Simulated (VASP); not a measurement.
Here is a VASP 6.6.1 calculation.

INCAR

```
ALGO = Fast ; EDIFF = 1E-6
ENCUT = 520 ; GGA = PS
ISIF = 2 ; ISMEAR = 0
LASPH = True ; LCHARG = True
LELF = True ; LREAL = False
LVHAR = True ; LWAVE = False
NBANDS = 16 ; NELM = 60
PREC = Accurate ; SIGMA = 0.1
```

Contents of KPOINTS:

```
k-points
0
Gamma
  6 6 6
```

POSCAR

```
LiPb
1.0
    3.5220000000      0.0000000000      0.0000000000
    0.0000000000      3.5220000000      0.0000000000
    0.0000000000      0.0000000000      3.5220000000
Li Pb
1 1
Direct
    0.5000000000      0.5000000000      0.5000000000
    0.0000000000      0.0000000000      0.0000000000
```

Potentials or basis: VASP PAW PBE potentials, release 64 (Li_sv, Pb_d).

The run is started by

```console
$ cat potpaw_PBE.64/Li_sv/POTCAR potpaw_PBE.64/Pb_d/POTCAR > POTCAR
$ mpirun -np 1 vasp_std > vasp.out
```

What does it give for the band gap on the k mesh?

None (metal or under the smearing width).

 The run has no spin-orbit coupling, so splittings on Pb are missing.

Time and hardware: the PBEsol single point behind this (2 atoms in its input) needed 11 s (wall time) on one MPI rank of AMD EPYC 9R45 (Zen 5). The host was shared with other jobs.
